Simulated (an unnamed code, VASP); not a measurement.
**SiC (Moissanite) in two plane-wave programs**

Aim: how closely do two programs agree when they are given the same cell, functional and k mesh? The cell is taken from a series of VASP runs on this material, whose earlier steps may have relaxed, scaled or displaced it; both programs get it as it stands.

Program: the unnamed code. Level of theory: plane waves, with VASP 6.6.1 beside it; zone-centre phonons at LDA and relaxation of cell and atoms at PBEsol with D3(BJ). Results are calculated unless marked as measured.

**1. The structure**

It takes space group P6_3mc (No. 186, hexagonal). Conventional cell: a = 3.058 Å, b = 3.058 Å, c = 5.019 Å, α = 90.00°, β = 90.00°, γ = 120.00°. Si has 4 C at 1.87 to 1.89 Å nearest. Nearest to C lie 4 Si at 1.87 to 1.89 Å. Farther neighbours are not listed.

**2. The unnamed code: zone-centre phonons, LDA**

The unnamed code runs on its default PAW (the set named soft_2) files.

Second derivatives magnify differences that forces hide, and they need a tight electronic threshold.

input.yaml reads:

```yaml
crystal:
  lattice:
    - [3.0580883953, 0.0, 0.0]
    - [-1.5290441976, 2.6483822373, 0.0]
    - [0.0, 0.0, 5.0190806236]
  atoms:
    - { symbol: Si, position: [0.6666666667, 0.3333333333, 0.5046005286] }
    - { symbol: Si, position: [0.3333333333, 0.6666666667, 0.0046005286] }
    - { symbol: C, position: [0.6666666667, 0.3333333333, 0.8803994714] }
    - { symbol: C, position: [0.3333333333, 0.6666666667, 0.3803994714] }
hamiltonian:
  xc: lda
  pseudopotentials: { kind: paw }
kpoints:
  mp_grid: { grid: [12, 12, 6] }
scf:
  occupations: { method: gaussian, width: 0.03 }
phonons:
  method: dfpt
  qpoints: [[0, 0, 0]]
```

The run is started by

```console
> dft run input.yaml --threads 4 --pin off --max-ram 9216MiB --backend cpu --events-out ev --progress --plain --runs-dir out
```

Numbers of over 12 decimals in the logs are rounded to 6 here.

The program printed:

```text
Engine: dft, aarch64-unknown-linux-gnu
Pseudopotentials: kind: paw
Pseudopotential: Si, paw, valence charge 4, recommended cutoff 420 eV (normal), Si.paw
Pseudopotential: C, paw, valence charge 4, recommended cutoff 420 eV (normal), C.paw
Functional definition: SPW92
  exchange = slater_x
  correlation = pw_c
Crystal: 4 atoms, lattice volume = 40.649 Å³
Basis set: ecut = 420 eV, 785 PW (Γ), exchange–correlation on 48×48×72 points (8 copies of the dense FFT grid, shifted against one another)
Bands: 12, of which v1, the nominal top of the filled ones, is band 8 counted from 1 (7 counted from 0)
Symmetry: 12 space group operations
k-points: 242 of 864 (irreducible under 2 space group operations, time reversal used)
Non-local potential: Si, projectors of the file, l = 0: 2, l = 1: 2, l = 2: 2
Non-local potential: C, projectors of the file, l = 0: 2, l = 1: 2, l = 2: 1
PAW form: soft (Blöchl's): semilocal exchange-correlation on the pseudo side does not see the compensation charge
PAW frozen core: Si, regenerated for the run's functional, and the local potential with it (the file was generated under x = pbe(κ = 0.804, μ = 0.219515), c = pbe(β = 0.066725))
PAW frozen core: C, regenerated for the run's functional, and the local potential with it (the file was generated under x = pbe(κ = 0.804, μ = 0.219515), c = pbe(β = 0.066725))
PAW one-centre angular grid: Si, 110 points (default); XC on 64 Gauss nodes
PAW one-centre angular grid: C, 110 points (default); XC on 64 Gauss nodes
Initial density: superposition of atomic densities (neutral atoms: chi_scale 0, normalization atom), corrected by the library's trained network
Initial wavefunctions: pseudopotential atomic-orbital guess
Functional: x = slater, c = lda
SCF iter   1: F=—  HF=-1704.400066 eV  |F-HF|=—  |Δ(HF+E_count)|=         —  Δρ=7.75e-3  dr2=2.54e-2  ethr=1.77e-3  ⟨swp⟩=5.4  Hψ=19447  notcnv=0
preconditioner: auto → none  [insulator: Δε(μ)=2.051 eV  Ē_g=11.888 eV  σ=0.030 eV  W_gap=1.00  n_scr=2 (ndim 8)  ℏωp=23.3 eV  f_vac=0.000  D(μ)=0.00/eV (n_scr^D=0)  ε∞_Penn≈4.8]
SCF iter   2: F=—  HF=-1704.393078 eV  |F-HF|=—  |Δ(HF+E_count)|=   6.99e-3  Δρ=3.46e-3  dr2=2.22e-3  ethr=1.59e-4  ⟨swp⟩=2.9  Hψ=7514  notcnv=0
SCF iter   3: F=—  HF=-1704.392483 eV  |F-HF|=—  |Δ(HF+E_count)|=   5.94e-4  Δρ=1.43e-3  dr2=3.43e-4  ethr=1.39e-5  ⟨swp⟩=2.7  Hψ=4703  notcnv=0
SCF iter   4: F=—  HF=-1704.392399 eV  |F-HF|=—  |Δ(HF+E_count)|=   8.42e-5  Δρ=3.42e-4  dr2=2.04e-5  ethr=2.15e-6  ⟨swp⟩=1.0  Hψ=2904  notcnv=0
SCF iter   5: F=—  HF=-1704.392395 eV  |F-HF|=—  |Δ(HF+E_count)|=   4.04e-6  Δρ=3.29e-5  dr2=1.97e-7  ethr=1.27e-7  ⟨swp⟩=2.0  Hψ=4579  notcnv=0
SCF iter   6: F=—  HF=-1704.392394 eV  |F-HF|=—  |Δ(HF+E_count)|=   1.38e-6  Δρ=3.27e-6  dr2=1.64e-9  ethr=1.23e-9  ⟨swp⟩=2.0  Hψ=4577  notcnv=0
SCF iter   7: F=—  HF=-1704.392394 eV  |F-HF|=—  |Δ(HF+E_count)|=  1.36e-11  Δρ=2.48e-7  dr2=1.02e-11  ethr=1.02e-11  ⟨swp⟩=2.5  Hψ=4838  notcnv=0
SCF iter   8: F=-1704.392394 eV  HF=-1704.392394 eV  |F-HF|=6.82e-13  |Δ(HF+E_count)|=  3.18e-12  Δρ=1.85e-8  dr2=7.86e-14  ethr=1.00e-12  ⟨swp⟩=5.1  Hψ=11228  notcnv=0
SCF 1 converged in 8 iterations: F = -1704.392394 eV  dr2 = 7.86e-14
  greatest PAW one-centre occupation: 0.640 electrons in one spin orbital (limit 2), on the C atom at site 3 (counted from 0), in its partial waves of l = 0
DFPT response loops at Γ: preconditioner auto → Resta (q_TF=auto, 2.336 Å⁻¹)  ε∞=5.3 (no band partly filled); β = 1.00, the filter's whole step (`scf.mixing.beta` (0.50) is not read by the response loops at its default; to damp them type it under 1.00, their step now; it binds the ground state too); Broyden in place of MSR1
SCF converged after 8 iterations
Free energy (F): -1704.392394 eV
Harris-Foulkes:  -1704.392394 eV  (|F-HF|=6.82e-13)
Internal energy: -1704.392394 eV  (E = F + TS)
E sigma→0 (E₀):  -1704.392394 eV
Fermi energy:    10.683383 eV
--- Per-component energies (eV) ---
  E_band       = 57.023047
  E_kinetic    = 273.504425
  E_local      = -212.152085  (includes V_loc(G=0)·N_el)
  E_nonlocal   = 108.274588
  E_hartree    = 64.112025
  E_xc         = -210.151263
  E_vxc        = -219.679320  (∫ρ·V_xc dr)
  E_paw        = -1156.125900  (= ΣΔE_a)
  E_vpaw       = -21.148639  (= ΣTr[D̂ρ^β])
  E_aug_tail   = 0.000030  (compensation charges beyond the density's cutoff)
  E_ewald      = -572.148539
  E_core_change = 0.294326  (= ΣΔE_core)
  E_smearing   = -0.000000  (= −TS)
  E_closure    = 0.000000  (closes the sum)
  Σ components = -1704.392394   (vs F -1704.392394, Δ=0.00e0)
--- Band table (eV; the first three rows and the last of 242) ---
  k-point 0: bands = [... 4 lower, 8.2929, 9.5025, 9.6167, 9.6167, 14.5195, 16.0028, 16.2828, 16.2828]
  k-point 1: bands = [... 4 lower, 8.3692, 8.7730, 9.5135, 9.5135, 14.6434, 16.3269, 16.3269, 16.5201]
  k-point 2: bands = [... 4 lower, 8.5858, 8.5858, 9.2435, 9.2435, 15.0093, 16.3356, 16.5285, 16.5285]
  k-point 241: bands = [... 4 lower, 4.9109, 4.9109, 7.5490, 7.5490, 14.4336, 14.4336, 16.4715, 16.4715]
--- Phonons (Γ-DFPT): 4 representative perturbations + reference, on 242 of 864 k-points (Σ response iterations 12) ---
  k mesh reduced under 2 symmetry operations, with k and −k counted as one. Each operation leaves every solved perturbation unchanged. A smaller set is not used because it would not reduce the number of displacements times k-points to solve
  ASR residual: 2.614e-6 → 0.000e0 eV/Å²; symmetrization residual: 8.910e-7 eV/Å²
  ASR residual per site (eV/Å²): 1.37e-6 1.37e-6 2.61e-6 2.61e-6
  Γ frequencies (cm⁻¹): 0.00 0.00 0.00 258.02 258.02 598.17 765.66 765.66 769.45 799.40 799.40 838.85
  non-analytic LO–TO correction: not included (Born effective charges unavailable; polar crystals: no LO–TO splitting at Γ)
--- Phonons (arbitrary-q DFPT): 1 explicit q-point ---
  q = [0, 0, 0] (of the zone-centre solve; hermiticity 3.22e-8, symmetrization 1.61e-8): -0.00 0.00 0.00 258.02 258.02 598.17 765.66 765.66 769.45 799.40 799.40 838.85
  sum rule: each row above includes the acoustic sum rule's correction from the zone centre's row sums; it moved no ω² by more than (0.24 cm⁻¹)²
```

Run time: 14 s. Hardware: 4 threads of Arm Neoverse V1, shared host; peak memory 0.67 GiB.

The column dr2 measures how far the density is from self-consistency, as an energy; F and HF (Harris–Foulkes) agree once it is small.

(Continued in part 2 of 3.)

[Lines on the potential files, build, host, timing and source positions are cut from VASP's logs without a mark.]

[Logs are printed without paths, hosts, clocks, repeated set-up lines and the standing remarks that a program may print on its own settings, such as how far it seeks lower states.]

[Hosts, paths, dates, database ids (printed as entryN), source tags and the programs' standing remarks are cut or masked in the printed files.]
